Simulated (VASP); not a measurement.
# ZrIr2 (Fd-3m) in VASP: a series of runs, part 2 of 2

VASP 6.6.1. Earlier steps stand in the parts before.

## 3. Single point, r2SCAN

POSCAR

```
ZrIr2
1.0
    0.0000000000      3.6923035568      3.6923035568
    3.6923035568      0.0000000000      3.6923035568
    3.6923035568      3.6923035568      0.0000000000
Zr Ir
2 4
Direct
    0.5000000000      0.5000000000      0.5000000000
    0.7500000000      0.7500000000      0.7500000000
    0.1250000000      0.1250000000      0.1250000000
    0.6250000000      0.1250000000      0.1250000000
    0.1250000000      0.1250000000      0.6250000000
    0.1250000000      0.6250000000      0.1250000000
```

INCAR.step1

```
SYSTEM = ZrIr2
PREC = Accurate
ENCUT = 520
ISMEAR = 0
SIGMA = 0.1
LREAL = .FALSE.
LASPH = .TRUE.
NELM = 100
NBANDS = 39
GGA = PE
ALGO = Normal
EDIFF = 1E-4
LWAVE = .TRUE.
LCHARG = .FALSE.
```

INCAR.step2

```
SYSTEM = ZrIr2
PREC = Accurate
ENCUT = 520
EDIFF = 1E-6
ISMEAR = 0
SIGMA = 0.1
LREAL = .FALSE.
LASPH = .TRUE.
NELM = 100
ALGO = Normal
ISIF = 2
LWAVE = .FALSE.
LCHARG = .FALSE.
METAGGA = R2SCAN
LMIXTAU = .TRUE.
NBANDS = 39
ISTART = 1
```

KPOINTS

```
regular mesh
0
G
  8 8 8
  0 0 0
```

Potentials or basis: VASP PAW PBE potentials, release 64 (Zr_sv, Ir).

Launch:

```bash
$ cat potpaw_PBE.64/Zr_sv/POTCAR potpaw_PBE.64/Ir/POTCAR > POTCAR
$ cp INCAR.step1 INCAR
$ mpirun -np 1 vasp_std > vasp.out
$ cp INCAR.step2 INCAR
$ mpirun -np 1 vasp_std > vasp.out
```

OUTCAR:

```text
SYSTEM = ZrIr2
   PREC = Accurate
   ENCUT = 520
   EDIFF = 1E-6
   ISMEAR = 0
   LREAL = .FALSE.
   LASPH = .TRUE.
   NELM = 100
   ISIF = 2
   METAGGA = R2SCAN
   ISTART = 1

 ion  position               nearest neighbor table
   1  0.500  0.500  0.500-   3 3.06   5 3.06   6 3.06   3 3.06   4 3.06   5 3.06   3 3.06   4 3.06
                             6 3.06   4 3.06   5 3.06   6 3.06   2 3.20   2 3.20   2 3.20   2 3.20
   2  0.750  0.750  0.750-   4 3.06   5 3.06   6 3.06   3 3.06   4 3.06   6 3.06   3 3.06   4 3.06
                             5 3.06   3 3.06   5 3.06   6 3.06   1 3.20   1 3.20   1 3.20   1 3.20
   3  0.125  0.125  0.125-   4 2.61   5 2.61   6 2.61   5 2.61   6 2.61   4 2.61   1 3.06   2 3.06
                             1 3.06   2 3.06   1 3.06   2 3.06
   4  0.625  0.125  0.125-   3 2.61   5 2.61   6 2.61   3 2.61   5 2.61   6 2.61   2 3.06   1 3.06
                             1 3.06   2 3.06   2 3.06   1 3.06
   5  0.125  0.125  0.625-   3 2.61   3 2.61   4 2.61   6 2.61   6 2.61   4 2.61   1 3.06   2 3.06
                             1 3.06   2 3.06   1 3.06   2 3.06
   6  0.125  0.625  0.125-   3 2.61   5 2.61   3 2.61   4 2.61   5 2.61   4 2.61   2 3.06   1 3.06
                             2 3.06   2 3.06   1 3.06   1 3.06

  LATTYP: Found a face centered cubic cell.
 ALAT       =     7.3846071136

  Lattice vectors:

 A1 = (   0.0000000000,   3.6923035568,   3.6923035568)
 A2 = (   3.6923035568,   0.0000000000,   3.6923035568)
 A3 = (   3.6923035568,   3.6923035568,   0.0000000000)

Analysis of symmetry for initial positions (statically):
=====================================================================
 Subroutine PRICEL returns:
 Original cell was already a primitive cell.

 Routine SETGRP: Setting up the symmetry group for a
 face centered cubic supercell.

 Subroutine GETGRP returns: Found 48 space group operations
 (whereof 24 operations were pure point group operations)
 out of a pool of 48 trial point group operations.

The static configuration has the point symmetry T_d .
 The point group associated with its full space group is O_h .

Analysis of symmetry for dynamics (positions and initial velocities):
[... 147 lines left out ...]
   AEXX    =    0.0000 exact exchange contribution
   IVDW    =     0    specifies the selected vdW correction
   LEPSILON=     F    determine dielectric tensor
   LRPA    =     F    only Hartree local field effects (RPA)
 non-spin polarized calculation
 Gauss-broadening in eV      SIGMA  =   0.10
  energy-cutoff  :      520.00
  volume of cell :      100.68
 maximum number of plane-waves:      2733
   NGX = 19   NGY = 19   NGZ = 19

 number of electron      59.9999999 magnetization

 Free energy of the ion-electron system (eV)
  ---------------------------------------------------
  ext. energy  EPLUGINS =         0.00000000
  ---------------------------------------------------
  free energy    TOTEN  =      -259.54258780 eV

  energy without entropy =     -259.50913849  energy(sigma->0) =     -259.52586315

 E-fermi :   9.9735     XC(G=0): -13.9708

 val. band max:        9.9567750158   @ k =  -0.3750   0.3750   0.1250
 cond. band min:       9.9780149360   @ k =  -0.3750   0.1250   0.0000
 fundamental gap:      0.0212399202
 Fermi energy:         9.9734917876

 k-point     1 :       0.0000    0.0000    0.0000
  band No.  band energies     occupation
      1     -41.2320      2.00000
      2     -41.1336      2.00000
      3     -18.6529      2.00000
      4     -18.6529      2.00000
      5     -18.6529      2.00000
      6     -18.3758      2.00000
[... 997 lines left out ...]
     38      12.6699      0.00000
     39      13.3735      0.00000

 [... further k-points ...]

------------------------ aborting loop because EDIFF is reached ----------------------------------------

  FORCE on cell =-STRESS in cart. coord.  units (eV):
  Direction    XX          YY          ZZ          XY          YZ          ZX
  --------------------------------------------------------------------------------------
  -------------------------------------------------------------------------------------
  Total        0.6492834      0.6492834      0.6492834     -0.0000000      0.0000000      0.0000000
  in kB       10.3329117     10.3329117     10.3329117     -0.0000000      0.0000000      0.0000000
  external PRESSURE =      10.3329117 kB  Pullay stress =       0.0000000 kB

 VOLUME and BASIS-vectors are now :
 -----------------------------------------------------------------------------
  energy-cutoff  :      520.00
  volume of cell :      100.68
      direct lattice vectors                 reciprocal lattice vectors
     0.000000000  3.692303557  3.692303557    -0.135416818  0.135416818  0.135416818
     3.692303557  0.000000000  3.692303557     0.135416818 -0.135416818  0.135416818
     3.692303557  3.692303557  0.000000000     0.135416818  0.135416818 -0.135416818

 POSITION                                       TOTAL-FORCE (eV/Angst)
 -----------------------------------------------------------------------------------
      3.69230      3.69230      3.69230        -0.000000     -0.000000     -0.000000
      5.53846      5.53846      5.53846         0.000000      0.000000      0.000000
      0.92308      0.92308      0.92308        -0.000000     -0.000000      0.000000
      0.92308      2.76923      2.76923        -0.000000     -0.000000      0.000000
      2.76923      2.76923      0.92308        -0.000000     -0.000000      0.000000
      2.76923      0.92308      2.76923        -0.000000     -0.000000      0.000000
 -----------------------------------------------------------------------------------
    total drift:                               -0.000000     -0.000000      0.000000

  FREE ENERGIE OF THE ION-ELECTRON SYSTEM (eV)
  ---------------------------------------------------
  free  energy   TOTEN  =      -259.5425878049 eV

  energy  without entropy=     -259.5091384891  energy(sigma->0) =     -259.52586315
```

OSZICAR.step1:

```text
N       E                     dE             d eps       ncg     rms          rms(c)
DAV:   1     0.704829437324E+03    0.70483E+03   -0.28220E+04  2262   0.155E+03
DAV:   2    -0.174901787839E+01   -0.70658E+03   -0.68221E+03  2293   0.497E+02
DAV:   3    -0.548438147589E+02   -0.53095E+02   -0.50076E+02  3239   0.132E+02
DAV:   4    -0.598118721926E+02   -0.49681E+01   -0.49260E+01  3911   0.313E+01
DAV:   5    -0.599371530160E+02   -0.12528E+00   -0.12523E+00  3096   0.399E+00    0.322E+01
DAV:   6    -0.572771849166E+02    0.26600E+01   -0.44939E+00  2941   0.157E+01    0.125E+01
DAV:   7    -0.568997241858E+02    0.37746E+00   -0.32351E+00  3198   0.774E+00    0.416E+00
DAV:   8    -0.566166244544E+02    0.28310E+00   -0.10434E+00  3272   0.641E+00    0.175E+00
DAV:   9    -0.566065364670E+02    0.10088E-01   -0.40380E-02  2962   0.116E+00    0.711E-01
DAV:  10    -0.566047065714E+02    0.18299E-02   -0.49776E-03  3471   0.433E-01    0.108E-01
DAV:  11    -0.566047965482E+02   -0.89977E-04   -0.31696E-04  2212   0.108E-01
   1 F= -.56604797E+02 E0= -.56587000E+02  d E =-.355926E-01
```

Wall time 8.4 min (1 thread of Intel Xeon Platinum 8259CL at 2.50GHz (Skylake/Cascade Lake), shared host); peak memory 0.31 GiB.

Results:

| Item | Value |
| --- | --- |
| Free energy | -259.5426 eV |
| Pressure | 1.0 GPa |
| Band gap on the k mesh | none (metal or under the smearing width) |

Caveat: the PAW data sets were made with another functional, which shifts forces and pressure a little. Spin-orbit coupling is left out, which matters for the levels of Ir.

## 4. Single point, r2SCAN

This run uses another cell than the first one, of 17.79 Å³/atom, 1.060 times its volume.

Changes to POSCAR since step 3:

```diff
@@ -2,5 +2,5 @@
 1.0
-    0.0000000000      3.6923035568      3.6923035568
-    3.6923035568      0.0000000000      3.6923035568
-    3.6923035568      3.6923035568      0.0000000000
+    0.0000000000      3.7647200508      3.7647200508
+    3.7647200508      0.0000000000      3.7647200508
+    3.7647200508      3.7647200508      0.0000000000
 Zr Ir
```

INCAR.step1

```
  PREC = Accurate
  ENCUT = 520
  ISMEAR = 0
  SIGMA = 0.1
  LREAL = False
  LASPH = True
  NELM = 100
  NBANDS = 39
  GGA = PE
  ALGO = Normal
  EDIFF = 1E-4
  LWAVE = True
  LCHARG = False
```

INCAR.step2

```
  PREC = Accurate
  ENCUT = 520
  EDIFF = 1E-6
  ISMEAR = 0
  SIGMA = 0.1
  LREAL = False
  LASPH = True
  NELM = 100
  ALGO = Normal
  ISIF = 2
  LWAVE = False
  LCHARG = False
  METAGGA = R2SCAN
  LMIXTAU = True
  NBANDS = 39
  ISTART = 1
```

KPOINTS

```
regular mesh
0
Gamma
  8 8 8
```

Potentials or basis: VASP PAW PBE potentials, release 64 (Zr_sv, Ir).

Launch:

```bash
$ cat potpaw_PBE.64/Zr_sv/POTCAR potpaw_PBE.64/Ir/POTCAR > POTCAR
$ cp INCAR.step1 INCAR
$ mpirun -np 1 vasp_std > vasp.out
$ cp INCAR.step2 INCAR
$ mpirun -np 1 vasp_std > vasp.out
```

OUTCAR:

```text
PREC = Accurate
   ENCUT = 520
   EDIFF = 1E-6
   ISMEAR = 0
   LREAL = False
   LASPH = True
   NELM = 100
   ISIF = 2
   METAGGA = R2SCAN
   ISTART = 1

 ion  position               nearest neighbor table
   1  0.500  0.500  0.500-   3 3.12   5 3.12   6 3.12   3 3.12   4 3.12   5 3.12   3 3.12   4 3.12
                             6 3.12   4 3.12   5 3.12   6 3.12   2 3.26   2 3.26   2 3.26   2 3.26
   2  0.750  0.750  0.750-   4 3.12   5 3.12   6 3.12   3 3.12   4 3.12   6 3.12   3 3.12   4 3.12
                             5 3.12   3 3.12   5 3.12   6 3.12   1 3.26   1 3.26   1 3.26   1 3.26
   3  0.125  0.125  0.125-   4 2.66   5 2.66   6 2.66   5 2.66   6 2.66   4 2.66   1 3.12   2 3.12
                             1 3.12   2 3.12   1 3.12   2 3.12
[... 1224 lines left out ...]
  Total       -8.4903929     -8.4903929     -8.4903929      0.0000000      0.0000000      0.0000000
  in kB     -127.4706827   -127.4706827   -127.4706827      0.0000000      0.0000000      0.0000000
  external PRESSURE =    -127.4706827 kB  Pullay stress =       0.0000000 kB

 VOLUME and BASIS-vectors are now :
 -----------------------------------------------------------------------------
  energy-cutoff  :      520.00
  volume of cell :      106.72
      direct lattice vectors                 reciprocal lattice vectors
     0.000000000  3.764720051  3.764720051    -0.132812000  0.132812000  0.132812000
     3.764720051  0.000000000  3.764720051     0.132812000 -0.132812000  0.132812000
     3.764720051  3.764720051  0.000000000     0.132812000  0.132812000 -0.132812000

 POSITION                                       TOTAL-FORCE (eV/Angst)
 -----------------------------------------------------------------------------------
      3.76472      3.76472      3.76472         0.000000      0.000000      0.000000
      5.64708      5.64708      5.64708        -0.000000     -0.000000     -0.000000
      0.94118      0.94118      0.94118         0.000000     -0.000000     -0.000000
      0.94118      2.82354      2.82354         0.000000     -0.000000     -0.000000
      2.82354      2.82354      0.94118         0.000000     -0.000000     -0.000000
      2.82354      0.94118      2.82354         0.000000     -0.000000     -0.000000
 -----------------------------------------------------------------------------------
    total drift:                               -0.000000     -0.000000      0.000000

  FREE ENERGIE OF THE ION-ELECTRON SYSTEM (eV)
  ---------------------------------------------------
  free  energy   TOTEN  =      -259.3080302402 eV

  energy  without entropy=     -259.2728112122  energy(sigma->0) =     -259.29042073
```

Run time: 9.5 min. Hardware: 1 thread of Intel Xeon Platinum 8259CL at 2.50GHz (Skylake/Cascade Lake), shared host; peak memory 0.31 GiB.

What came out:

```yaml
Free_energy: -259.3080 eV
Pressure: -12.7 GPa
Band_gap_on_the_k_mesh: none (metal or under the smearing width)
```

Levels at points of the mesh, in eV from the Fermi level:
```csv
k point,band 28,band 29,band 30,band 31,band 32,band 33
"(0.00, 0.00, 0.00)",-0.94,-0.92,-0.92,-0.92,0.94,1.58
"(0.50, 0.00, 0.00)",-0.57,-0.57,0.07,0.07,0.47,0.47
"(0.50, 0.50, 0.00)",-0.92,-0.85,-0.85,-0.16,-0.16,1.34
```

Caveat: the PAW data sets were made with another functional, which shifts forces and pressure a little.
